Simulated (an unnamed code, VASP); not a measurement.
## Si8Os7: VASP beside the unnamed code

One calculation is typed for both programs; each brings its own data sets and cutoff. How far apart do they land? The structure shown is the end of the VASP relaxation below.

Calculated with the unnamed code; plane waves, with VASP 6.6.1 beside it; single point at PBEsol.

## (1) The starting structure

The cell holds 15 atoms: 7 Os and 8 Si. Cell: a = 6.711 Å, b = 6.711 Å, c = 6.711 Å, α = 60.0°, β = 60.0°, γ = 60.0°. It derives from SiOs. Nearest the centre at fractional (0.187, 0.437, 0.313): Os2 at 1.46 Å, Si14 at 1.90 Å, Si9 at 2.07 Å, Si12 at 2.09 Å, Os4 at 2.50 Å, Si8 at 2.80 Å, Si10 at 3.04 Å, Si11 at 3.11 Å.

As a file:

```cif
data_structure
_symmetry_space_group_name_H-M 'P 1'
_symmetry_Int_Tables_number 1
_cell_length_a 6.7114
_cell_length_b 6.7114
_cell_length_c 6.7114
_cell_angle_alpha 60.000
_cell_angle_beta 60.000
_cell_angle_gamma 60.000
_cell_volume 213.76
loop_
_atom_site_label
_atom_site_type_symbol
_atom_site_fract_x
_atom_site_fract_y
_atom_site_fract_z
_atom_site_occupancy
Os1 Os 0.56600 0.79065 0.07023 1
Os2 Os 0.06317 0.31079 0.56411 1
Os3 Os 0.80118 0.06547 0.56695 1
Os4 Os 0.56567 0.07202 0.29265 1
Os5 Os 0.06372 0.56090 0.81225 1
Os6 Os 0.06339 0.06181 0.06284 1
Os7 Os 0.56622 0.56840 0.57344 1
Si8 Si 0.42204 0.24932 0.93099 1
Si9 Si 0.92632 0.74133 0.41227 1
Si10 Si 0.23920 0.91927 0.42062 1
Si11 Si 0.70506 0.43055 0.93291 1
Si12 Si 0.92668 0.41915 0.24279 1
Si13 Si 0.42173 0.89656 0.75125 1
Si14 Si 0.42189 0.42882 0.39924 1
Si15 Si 0.92647 0.91045 0.92056 1
```

## (2) VASP: relaxation, PBEsol

This run makes the geometry at which the two programs are then compared.

Lines of VASP's logs that name or quote its potential files are left out.

The input, INCAR:

```
SYSTEM = Si8Os7
PREC = Normal
ENCUT = 280
EDIFF = 1E-05
NELM = 120
ISMEAR = 0
SIGMA = 0.05
LREAL = Auto
ALGO = Fast
GGA = PS
NBANDS = 59
LORBIT = 11
LWAVE = .FALSE.
LCHARG = .FALSE.
NCORE = 3
IBRION = 2
NSW = 60
ISIF = 2
EDIFFG = -0.05
POTIM = 0.4
MAXMIX = 40
ISYM = 0
```

The input, POSCAR:

```
Si8Os7
1.0
    0.0000000000      4.7456742864      4.7456742864
    4.7456742864      0.0000000000      4.7456742864
    4.7456742864      4.7456742864      0.0000000000
Os Si
7 8
Direct
    0.5620880479      0.8092160344      0.0646241456
    0.0645839117      0.3102060398      0.5657340107
    0.8123659290      0.0589585999      0.5641553000
    0.5610970562      0.0693190619      0.3078238210
    0.0600306028      0.5652087307      0.8081444944
    0.0616722785      0.0607506432      0.0660395837
    0.5650515813      0.5595435860      0.5623517608
    0.4160399725      0.2401912870      0.9239810694
    0.9198276439      0.7420983197      0.4221536145
    0.2485974817      0.9156504842      0.4177525978
    0.7390320929      0.4179028352      0.9226928924
    0.9193361951      0.4207514519      0.2419647727
    0.4120471327      0.9197361647      0.7442597246
    0.4166310499      0.4174908814      0.4230538775
    0.9203382029      0.9184559736      0.9183597564
```

The input, KPOINTS:

```
Automatic mesh
0
Gamma
2 2 2
0 0 0
```

Potentials, in the order of the species: Os and Si (PBE family, release 64).

The run is started by

```sh
$ mpirun -np 3 vasp_std
```

Numbers of over 12 decimals in the logs are rounded to 6 here.

Log:

```text
[banner, memory and clock lines left out]
running    3 mpi-ranks, on    1 nodes
 distrk:  each k-point on    3 cores,    1 groups
 distr:  one band on    3 cores,    1 groups

 POSCAR found type information on POSCAR OsSi
 POSCAR found :  2 types and      15 ions
|                                                                             |
|               ----> ADVICE to this user running VASP <----                  |
|                                                                             |
|     You enforced a specific xc type in the INCAR file but a different       |
|     [... a line on the potential file left out ...]
|     I HOPE YOU KNOW WHAT YOU ARE DOING!                                     |
|                                                                             |

 LDA part: xc-table for (Slater+PW92), standard interpolation
 POSCAR, INCAR and KPOINTS ok, starting setup
 FFT: planning ... GRIDC
 FFT: planning ... GRID_SOFT
 FFT: planning ... GRID
 WAVECAR not read
 entering main loop
       N       E                     dE             d eps       ncg     rms          rms(c)
DAV:   1     0.224371963893E+03    0.22437E+03   -0.26470E+04   944   0.815E+02
DAV:   2    -0.116060761869E+03   -0.34043E+03   -0.32049E+03  1097   0.260E+02
DAV:   3    -0.141964635883E+03   -0.25904E+02   -0.25154E+02  1240   0.591E+01
DAV:   4    -0.142685873757E+03   -0.72124E+00   -0.71517E+00  1192   0.106E+01
DAV:   5    -0.142706159972E+03   -0.20286E-01   -0.20247E-01  1224   0.153E+00    0.557E+01
RMM:   6    -0.137078806096E+03    0.56274E+01   -0.15869E+01   947   0.131E+01    0.177E+01
RMM:   7    -0.136602693755E+03    0.47611E+00   -0.61186E+00   978   0.871E+00    0.119E+01
RMM:   8    -0.136494453214E+03    0.10824E+00   -0.10761E+00  1013   0.347E+00    0.398E+00
RMM:   9    -0.136472365033E+03    0.22088E-01   -0.26711E-01   944   0.220E+00    0.264E+00
RMM:  10    -0.136461739269E+03    0.10626E-01   -0.68576E-02   986   0.106E+00    0.152E+00
RMM:  11    -0.136462176773E+03   -0.43750E-03   -0.17972E-02  1019   0.428E-01    0.101E+00
RMM:  12    -0.136462389529E+03   -0.21276E-03   -0.32631E-03  1047   0.178E-01    0.630E-01
RMM:  13    -0.136462340730E+03    0.48799E-04   -0.11856E-03   948   0.122E-01    0.109E-01
RMM:  14    -0.136462308951E+03    0.31779E-04   -0.32939E-04   979   0.689E-02    0.253E-02
RMM:  15    -0.136462312875E+03   -0.39236E-05   -0.90787E-05   930   0.275E-02
   1 F= -.13646231E+03 E0= -.13646156E+03  d E =-.136462E+03
[...]
2 F= -.13685557E+03 E0= -.13685071E+03  d E =-.393257E+00
[...]
3 F= -.13691462E+03 E0= -.13690706E+03  d E =-.452308E+00
[...]
4 F= -.13705480E+03 E0= -.13704659E+03  d E =-.140175E+00
[...]
5 F= -.13707212E+03 E0= -.13706371E+03  d E =-.157497E+00
[...]
6 F= -.13708780E+03 E0= -.13707934E+03  d E =-.156834E-01
[...]
7 F= -.13708809E+03 E0= -.13707969E+03  d E =-.159751E-01
 curvature:  -0.77 expect dE=-0.210E-02 dE for cont linesearch -0.597E-07
 trial: gam= 0.11910 g(F)=  0.271E-02 g(S)=  0.000E+00 ort = 0.436E-04 (trialstep = 0.127E+01)
 search vector abs. value=  0.307E-02
 bond charge predicted
       N       E                     dE             d eps       ncg     rms          rms(c)
DAV:   1    -0.137090313433E+03   -0.22224E-02   -0.53299E-01   950   0.238E+00    0.113E-01
RMM:   2    -0.137090451213E+03   -0.13778E-03   -0.34756E-03   944   0.268E-01    0.109E-01
RMM:   3    -0.137090463538E+03   -0.12324E-04   -0.93907E-04  1025   0.915E-02    0.554E-02
RMM:   4    -0.137090461669E+03    0.18684E-05   -0.12611E-04   976   0.393E-02    0.672E-02
RMM:   5    -0.137090462642E+03   -0.97266E-06   -0.29074E-05   659   0.186E-02
   8 F= -.13709046E+03 E0= -.13708210E+03  d E =-.237016E-02
 trial-energy change:   -0.002370  1 .order   -0.002329   -0.003443   -0.001214
 step:   1.8613(harm=  1.9588)  dis= 0.00686  next Energy=  -137.090751 (dE=-0.266E-02)
 reached required accuracy - stopping structural energy minimisation
```

OUTCAR, selected parts (step 2):

```text
ion  position               nearest neighbor table
   1  0.562  0.809  0.065-   8 2.36  10 2.40  15 2.44  13 2.45  12 2.73  11 2.73  14 2.75   7 2.90
                             5 2.90   6 2.91   3 2.91   4 2.92
   2  0.065  0.310  0.566-   9 2.37  14 2.40  11 2.44  12 2.45  13 2.70  15 2.74  10 2.77   5 2.87
                             4 2.89   6 2.90   7 2.91   3 2.93
   3  0.812  0.059  0.564-  10 2.39   9 2.40  15 2.42  12 2.46  14 2.75   8 2.77  13 2.77   5 2.87
                             6 2.89   7 2.91   1 2.91   4 2.91   2 2.93
   4  0.561  0.069  0.308-  13 2.39  14 2.41  10 2.42   9 2.47  11 2.69   8 2.71  15 2.75   2 2.89
                             6 2.89   3 2.91   1 2.92   7 2.96
   5  0.060  0.565  0.808-  12 2.38  15 2.43  11 2.43   8 2.45   9 2.69  14 2.72  10 2.74   3 2.87
                             2 2.87   1 2.90   7 2.92   6 2.93
   6  0.062  0.061  0.066-  15 2.36  13 2.41   9 2.42  11 2.44   8 2.73  10 2.74  12 2.75   3 2.89
                             4 2.89   2 2.90   1 2.91   5 2.93
   7  0.565  0.560  0.562-  14 2.36  12 2.41  10 2.41   8 2.45  11 2.74   9 2.75  13 2.76   1 2.90
                             3 2.91   2 2.91   5 2.92   4 2.96
   8  0.416  0.240  0.924-   1 2.36   7 2.45   5 2.45   4 2.71   6 2.73   3 2.77  10 2.91  12 2.93
                            11 2.95  14 2.95  15 2.96  13 2.96
   9  0.920  0.742  0.422-   2 2.37   3 2.40   6 2.42   4 2.47   5 2.69   7 2.75  14 2.93  10 2.95
                            12 2.96  11 2.96  15 2.97  13 2.98
  10  0.249  0.916  0.418-   3 2.39   1 2.40   7 2.41   4 2.42   5 2.74   6 2.74   2 2.77   8 2.91
                            13 2.92  14 2.93   9 2.95  15 2.96  12 2.98
  11  0.739  0.418  0.923-   5 2.43   6 2.44   2 2.44   4 2.69   1 2.73   7 2.74   8 2.95  14 2.95
                            15 2.95  12 2.95   9 2.96  13 2.97
  12  0.919  0.421  0.242-   5 2.38   7 2.41   2 2.45   3 2.46   1 2.73   6 2.75   8 2.93  15 2.94
                            11 2.95   9 2.96  14 2.97  10 2.98
  13  0.412  0.920  0.744-   4 2.39   6 2.41   1 2.45   2 2.70   7 2.76   3 2.77  15 2.90  10 2.92
                            14 2.94   8 2.96  11 2.97   9 2.98
  14  0.417  0.417  0.423-   7 2.36   2 2.40   4 2.41   5 2.72   1 2.75   3 2.75  10 2.93   9 2.93
                            13 2.94  11 2.95   8 2.95  12 2.97
  15  0.920  0.918  0.918-   6 2.36   3 2.42   5 2.43   1 2.44   2 2.74   4 2.75  13 2.90  12 2.94
                            11 2.95  10 2.96   8 2.96   9 2.97

 Found      8 irreducible k-points:

   k-points           NKPTS =      8   k-points in BZ     NKDIM =      8   number of bands    NBANDS=     59

   dimension x,y,z NGX =    28 NGY =   28 NGZ =   28
   dimension x,y,z NGXF=    56 NGYF=   56 NGZF=   56

   ENCUT  =  280.0 eV  20.58 Ry    4.54 a.u.   9.16  9.16  9.16*2*pi/ulx,y,z

   NELECT =      88.0000    total number of electrons

 k-points in reciprocal lattice and weights: Automatic mesh
   0.00000000  0.00000000  0.00000000       0.125
   0.50000000  0.00000000  0.00000000       0.125
   0.00000000  0.50000000  0.00000000       0.125
   0.00000000  0.00000000  0.50000000       0.125
   0.50000000  0.50000000  0.50000000       0.125
   0.50000000  0.50000000  0.00000000       0.125
   0.00000000  0.50000000  0.50000000       0.125
   0.50000000  0.00000000  0.50000000       0.125

 average (electrostatic) potential at core
       1 -42.5829       2 -42.4183       3 -42.5891       4 -42.5832       5 -42.4167
       6 -42.4155       7 -42.5856       8 -80.2574       9 -79.9963      10 -80.3446
      11 -80.1843      12 -79.9998      13 -80.2581      14 -80.2566      15 -79.9983

 E-fermi :   9.3110

 k-point     1 :       0.0000    0.0000    0.0000
  band No.  band energies     occupation
    ...
     41       8.7905      2.00000
     42       8.7947      2.00000
     43       8.8429      2.00000
     44       9.3277      0.63520
     45       9.3298      0.59390
     46      10.4514      0.00000
     47      10.4989      0.00000
     48      10.5996      0.00000
     49      10.6040      0.00000
     50      11.0666      0.00000
    ...

 k-point     2 :       0.5000    0.0000    0.0000
  band No.  band energies     occupation
    ...
     39       8.0158      2.00000
     40       8.2922      2.00000
     41       8.2944      2.00000
     42       8.6319      2.00000
     43       8.6356      2.00000
     44       9.5148      0.00000
     45       9.5188      0.00000
     46      10.2957      0.00000
     47      10.7767      0.00000
     48      10.7827      0.00000
    ...

 k-point     3 :       0.0000    0.5000    0.0000
  band No.  band energies     occupation
    ...
     41       8.4977      2.00000
     42       8.7110      2.00000
     43       8.8386      2.00000
     44       9.0949      2.00000
     45       9.3158      0.89180
     46       9.7087      0.00000
     47      10.5275      0.00000
     48      11.1266      0.00000
     49      11.1969      0.00000
     50      11.5582      0.00000
    ...

  Total      -13.2717978    -13.3159622    -13.2904237     -0.8679683      0.8853056     -0.8561811
  in kB      -99.4755980    -99.8066218    -99.6152046     -6.5056496      6.6355969     -6.4173015
  external PRESSURE =     -99.6324748 kB  Pullay stress =       0.0000000 kB

  energy-cutoff  :      280.00
  volume of cell :      213.76
      direct lattice vectors                 reciprocal lattice vectors
     0.000000000  4.745674286  4.745674286    -0.105359106  0.105359106  0.105359106
     4.745674286  0.000000000  4.745674286     0.105359106 -0.105359106  0.105359106
     4.745674286  4.745674286  0.000000000     0.105359106  0.105359106 -0.105359106

 POSITION                                       TOTAL-FORCE (eV/Angst)
 -----------------------------------------------------------------------------------
      4.08544      3.01933      6.43823         0.023242     -0.012816      0.015594
      4.15197      2.97684      1.77467         0.019675     -0.021495      0.021404
      3.00123      6.49268      4.11281         0.001405      0.009729      0.003148
      1.73060      4.07329      3.02628         0.005165      0.012996     -0.037762
      6.51650      4.15706      2.96421         0.023017      0.029001     -0.028893
      0.59157      0.59907      0.59418        -0.022438     -0.025908     -0.012580
      5.41877      5.40845      5.38452         0.015875     -0.034419     -0.008824
      5.60136      6.42103      3.18605        -0.000376     -0.006924      0.006377
      5.47462      6.35250      7.91410        -0.022851     -0.009024      0.024750
      6.35868      3.13129      5.49772         0.021171      0.006591     -0.007527
      6.47054      7.77326      5.38924        -0.020350      0.004838      0.016709
      3.14139      5.54995      6.38690         0.003470      0.035542      0.012754
      7.81993      5.56656      6.25616        -0.004378      0.004946      0.005931
      3.92970      3.89685      4.03719        -0.011610     -0.015713     -0.003047
      8.68941      8.76542      8.71743        -0.031016      0.022655     -0.008034
 -----------------------------------------------------------------------------------
    total drift:                               -0.035324      0.041265      0.029868

  FREE ENERGIE OF THE ION-ELECTRON SYSTEM (eV)
  ---------------------------------------------------
  free  energy   TOTEN  =      -137.0904626418 eV

  energy  without entropy=     -137.0737319146  energy(sigma->0) =     -137.08209728

 reached required accuracy - stopping structural energy minimisation

 total charge
# of ion       s       p       d       tot
------------------------------------------
    1        0.584   0.708   6.314   7.606
    2        0.576   0.683   6.300   7.559
    3        0.570   0.695   6.302   7.567
    4        0.584   0.708   6.314   7.606
    5        0.576   0.683   6.301   7.560
    6        0.576   0.683   6.301   7.560
    7        0.584   0.708   6.313   7.606
    8        0.731   0.835   0.000   1.566
    9        0.740   0.876   0.000   1.616
   10        0.716   0.870   0.000   1.586
   11        0.709   0.846   0.000   1.555
   12        0.740   0.876   0.000   1.615
   13        0.732   0.835   0.000   1.566
   14        0.731   0.835   0.000   1.566
   15        0.740   0.876   0.000   1.616
--------------------------------------------------
tot          9.888  11.718  44.145  65.751

[... 3 further parts left out ...]
```

CONTCAR:

```
Si8Os7
   1.00000000000000
     0.0000000000000000    4.7456742863999999    4.7456742863999999
     4.7456742863999999    0.0000000000000000    4.7456742863999999
     4.7456742863999999    4.7456742863999999    0.0000000000000000
  Os              Si
     7     8
Direct
     0.5660010857345441    0.7906503151472122    0.0702257413026673
     0.0631674186964066    0.3107884841050852    0.5641064408839570
     0.8011782233456297    0.0654651532940789    0.5669479337668685
     0.5656712609850717    0.0720220560210730    0.2926459785399724
     0.0637178620864813    0.5608958294438708    0.8122500686647132
     0.0633931812670935    0.0618122483055290    0.0628414215086218
     0.5662207330704642    0.5683959951815214    0.5734374282658166
     0.4220399891069472    0.2493197171113056    0.9309877969675969
     0.9263155312033448    0.7413295131959698    0.4122723266079650
     0.2391998027131756    0.9192692551473490    0.4206204779891325
     0.7050597148067151    0.4305522474417058    0.9329082649419945
     0.9266809331893748    0.4191547982731517    0.2427939861218718
     0.4217303823970319    0.8965565248534477    0.7512452986921545
     0.4218936377886178    0.4288155106065636    0.3992437615744373
     0.9264694226090924    0.9104524454721439    0.9205644956722291
```

(Part 1 of 2 ends here.)

[Lines on the potential files, build, host, timing and source positions are cut from VASP's logs without a mark.]

[Logs are printed without paths, hosts, clocks, repeated set-up lines and the standing remarks that a program may print on its own settings, such as how far it seeks lower states.]

[Hosts, paths, dates, database ids (printed as entryN), source tags and the programs' standing remarks are cut or masked in the printed files.]
